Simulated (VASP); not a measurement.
# CdPbS2 (P1) in VASP: single point with PBEsol

Aim: the single point of CdPbS2 with PBEsol.

Everything below comes from runs of VASP 6.6.1. Logs are shortened: lines on timing, memory, paths and dates and some standing lists are left out, and cuts for length are marked.

## (1) The cell of the first run

The typed cell holds 4 atoms: a = 4.092 Å, b = 4.092 Å, c = 5.794 Å, α = 90.00°, β = 90.00°, γ = 90.00°.

## (2) Single point, PBEsol (one atom moved)

INCAR reads:

```
SYSTEM = CdPbS2
PREC = Accurate
ENCUT = 520
EDIFF = 1E-6
ISMEAR = 0
SIGMA = 0.1
LREAL = .False.
LASPH = .True.
NELM = 100
ALGO = Normal
ISIF = 2
LWAVE = .False.
LCHARG = .False.
GGA = PS
NBANDS = 27
```

KPOINTS reads:

```
Automatic mesh
0
Gamma
  10 10 6
  0 0 0
```

POSCAR reads:

```
CdPbS2
1.0
    4.0915810000      0.0000000000      0.0000000000
    0.0000000000      4.0915810000      0.0000000000
    0.0000000000      0.0000000000      5.7944270000
Cd Pb S
1 1 2
Direct
    0.0000000000      0.0000000000      0.0000000000
    0.5000000000      0.5000000000      0.5000000000
    0.0089085368      0.0030037289      0.4959702659
    0.5000000000      0.5000000000      0.0000000000
```

Potentials or basis: VASP PAW PBE potentials, release 64 (Cd, Pb_d, S).

Run with:

```bash
$ cat potpaw_PBE.64/Cd/POTCAR potpaw_PBE.64/Pb_d/POTCAR potpaw_PBE.64/S/POTCAR > POTCAR
$ mpirun -np 1 vasp_std > vasp.out
```

OUTCAR:

```text
SYSTEM = CdPbS2
   PREC = Accurate
   ENCUT = 520
   EDIFF = 1E-6
   ISMEAR = 0
   LREAL = .False.
   LASPH = .True.
   NELM = 100
   ISIF = 2
   GGA = PS

 ion  position               nearest neighbor table
   1  0.000  0.000  0.000-   3 2.87   4 2.89   4 2.89   4 2.89   4 2.89   3 2.92
   2  0.500  0.500  0.500-   3 2.86   3 2.88   4 2.90   4 2.90   3 2.91   3 2.93
   3  0.009  0.003  0.496-   2 2.86   1 2.87   2 2.88   2 2.91   1 2.92   2 2.93
   4  0.500  0.500  0.000-   1 2.89   1 2.89   1 2.89   1 2.89   2 2.90   2 2.90

  LATTYP: Found a simple tetragonal cell.
 ALAT       =     4.0915810000
 C/A-ratio  =     1.4161828887

  Lattice vectors:

 A1 = (   4.0915810000,   0.0000000000,   0.0000000000)
 A2 = (   0.0000000000,   4.0915810000,   0.0000000000)
 A3 = (   0.0000000000,   0.0000000000,   5.7944270000)

Analysis of symmetry for initial positions (statically):
=====================================================================
 Subroutine PRICEL returns:
 Original cell was already a primitive cell.

 Routine SETGRP: Setting up the symmetry group for a
 simple tetragonal supercell.

 Subroutine GETGRP returns: Found  1 space group operations
 (whereof  1 operations were pure point group operations)
 out of a pool of 16 trial point group operations.

The static configuration has the point symmetry C_1 .

Analysis of symmetry for dynamics (positions and initial velocities):
=====================================================================
 Subroutine PRICEL returns:
 Original cell was already a primitive cell.

 Routine SETGRP: Setting up the symmetry group for a
 simple tetragonal supercell.

 Subroutine GETGRP returns: Found  1 space group operations
 (whereof  1 operations were pure point group operations)
 out of a pool of 16 trial point group operations.

The dynamic configuration has the point symmetry C_1 .

 Subroutine INISYM returns: Found  1 space group operations
 (whereof  1 operations are pure point group operations),
 and found     1 'primitive' translations

----------------------------------------------------------------------------------------

                                     Primitive cell

  volume of cell :      97.0047

  direct lattice vectors                    reciprocal lattice vectors
     4.091581000  0.000000000  0.000000000     0.244404302  0.000000000  0.000000000
     0.000000000  4.091581000  0.000000000     0.000000000  0.244404302  0.000000000
     0.000000000  0.000000000  5.794427000     0.000000000  0.000000000  0.172579618

  length of vectors
[... 89 lines left out ...]
   NSW    =      0    number of steps for IOM
   IBRION =     -1    ionic relax: 0-MD 1-quasi-New 2-CG
   NFREE  =      0    steps in history (QN), initial steepest desc. (CG)
   ISIF   =      2    stress and relaxation
   ISYM   =      2    0-nonsym 1-usesym 2-fastsym
   POTIM  = 0.5000    time-step for ionic-motion
   TEBEG  =    0.0;   TEEND  =   0.0 temperature during run
   PSTRESS=    0.0 pullay stress
   NELECT =      38.0000    total number of electrons
   NUPDOWN=      -1.0000    fix difference up-down
   EMIN   =  10.00;   EMAX   =-10.00  energy-range for DOS
   EFERMI =   0.00;   METHOD = LEGACY
   ISMEAR =     0;   SIGMA  =   0.10  broadening in eV -4-tet -1-fermi 0-gaus
   EFERMI_NEDOS =   21; number of points for ismear=-14 and -15
   IALGO  =     38    algorithm
   IMIX   =      4    mixing-type and parameters
     AMIX     =   0.40;   BMIX     =  1.00
     AMIX_MAG =   1.60;   BMIX_MAG =  1.00
  volume/ion in A,a.u.               =      24.25       163.66
  Fermi-wavevector in a.u.,A,eV,Ry     =   1.197857  2.263622 19.522485  1.434862
  Thomas-Fermi vector in A             =   2.333761
   LORBIT       =      0    0 simple, 1 ext, 2 COOP (PROOUT), +10 PAW based schemes
   GGA     = PS    functional components
   LHFCALC =     F    Hartree Fock is set to
   AEXX    =    0.0000 exact exchange contribution
   IVDW    =     0    specifies the selected vdW correction
   LEPSILON=     F    determine dielectric tensor
   LRPA    =     F    only Hartree local field effects (RPA)
 non-spin polarized calculation
 Gauss-broadening in eV      SIGMA  =   0.10
  energy-cutoff  :      520.00
  volume of cell :       97.00
 maximum number of plane-waves:      2632
   NGX = 15   NGY = 15   NGZ = 21

 number of electron      37.9999984 magnetization

 Free energy of the ion-electron system (eV)
  ---------------------------------------------------
  ext. energy  EPLUGINS =         0.00000000
  ---------------------------------------------------
  free energy    TOTEN  =       -15.76473197 eV

  energy without entropy =      -15.76273057  energy(sigma->0) =      -15.76373127

 E-fermi :   4.2366     XC(G=0): -10.0133

 val. band max:        4.2020653462   @ k =  -0.3000   0.1000   0.5000
 cond. band min:       4.3305109748   @ k =  -0.1000   0.5000   0.5000
 fundamental gap:      0.1284456286
 Fermi energy:         4.2365938496

 k-point     1 :       0.0000    0.0000    0.0000
  band No.  band energies     occupation
      1     -12.3052      2.00000
      2     -12.2211      2.00000
      3     -12.1752      2.00000
      4     -12.1564      2.00000
      5     -12.1561      2.00000
      6      -9.1409      2.00000
[... 709 lines left out ...]
     26      10.4006      0.00000
     27      12.0959      0.00000

 [... further k-points ...]

------------------------ aborting loop because EDIFF is reached ----------------------------------------

  FORCE on cell =-STRESS in cart. coord.  units (eV):
  Direction    XX          YY          ZZ          XY          YZ          ZX
  --------------------------------------------------------------------------------------
  -------------------------------------------------------------------------------------
  Total       -2.1341014     -2.1363606     -2.3281893      0.0083860     -0.0009400     -0.0027475
  in kB      -35.2478656    -35.2851798    -38.4535167      0.1385078     -0.0155256     -0.0453795
  external PRESSURE =     -36.3288541 kB  Pullay stress =       0.0000000 kB

 VOLUME and BASIS-vectors are now :
 -----------------------------------------------------------------------------
  energy-cutoff  :      520.00
  volume of cell :       97.00
      direct lattice vectors                 reciprocal lattice vectors
     4.091581000  0.000000000  0.000000000     0.244404302  0.000000000  0.000000000
     0.000000000  4.091581000  0.000000000     0.000000000  0.244404302  0.000000000
     0.000000000  0.000000000  5.794427000     0.000000000  0.000000000  0.172579618

 POSITION                                       TOTAL-FORCE (eV/Angst)
 -----------------------------------------------------------------------------------
      0.00000      0.00000      0.00000        -0.001853     -0.000642      0.012105
      2.04579      2.04579      2.89721         0.047851      0.016249     -0.011409
      0.03645      0.01229      2.87386        -0.067021     -0.022682      0.026717
      2.04579      2.04579      0.00000         0.021023      0.007075     -0.027412
 -----------------------------------------------------------------------------------
    total drift:                                0.000132      0.000132      0.000011

  FREE ENERGIE OF THE ION-ELECTRON SYSTEM (eV)
  ---------------------------------------------------
  free  energy   TOTEN  =       -15.7647319743 eV

  energy  without entropy=      -15.7627305695  energy(sigma->0) =      -15.76373127
```

stdout:

```text
POSCAR found type information on POSCAR CdPbS
 POSCAR found :  3 types and       4 ions
 scaLAPACK will be used
 -----------------------------------------------------------------------------
|                                                                             |
|                                                                             |
|     You enforced a specific xc type in the INCAR file but a different       |
|     I HOPE YOU KNOW WHAT YOU ARE DOING!                                     |
|                                                                             |
 -----------------------------------------------------------------------------

 LDA part: xc-table for (Slater+PW92), standard interpolation
 POSCAR, INCAR and KPOINTS ok, starting setup
 FFT: planning ... GRIDC
 FFT: planning ... GRID_SOFT
 FFT: planning ... GRID
 WAVECAR not read
 entering main loop
```

It took 4.9 min on 1 thread of AMD EPYC 9R45 (Zen 5), shared host; peak memory 0.77 GiB.

What came out:

```yaml
Free_energy: -15.7647 eV
Pressure: -3.6 GPa
Largest_force: 0.076 eV/Å
Band_gap_on_the_k_mesh: zero (bands 19 and 20 overlap by 1.59 eV)
```

Forces in eV/Å, atoms in the order of the input:
```
Cd  -0.002 -0.001  0.012
Pb   0.048  0.016 -0.011
S   -0.067 -0.023  0.027
S    0.021  0.007 -0.027
```

Stress tensor (GPa, compression positive):
```
-3.52  0.01  0.00
 0.01 -3.53  0.00
 0.00  0.00 -3.85
```

Caveat: the cell differs from its parent crystal (one atom moved); the cell stands under tension; the PAW data sets were made with another functional, which shifts forces and pressure a little; spin-orbit coupling is left out, which moves the levels of the heavy elements.

The gap in the log of VASP goes by the Fermi energy; the results here count the filled bands.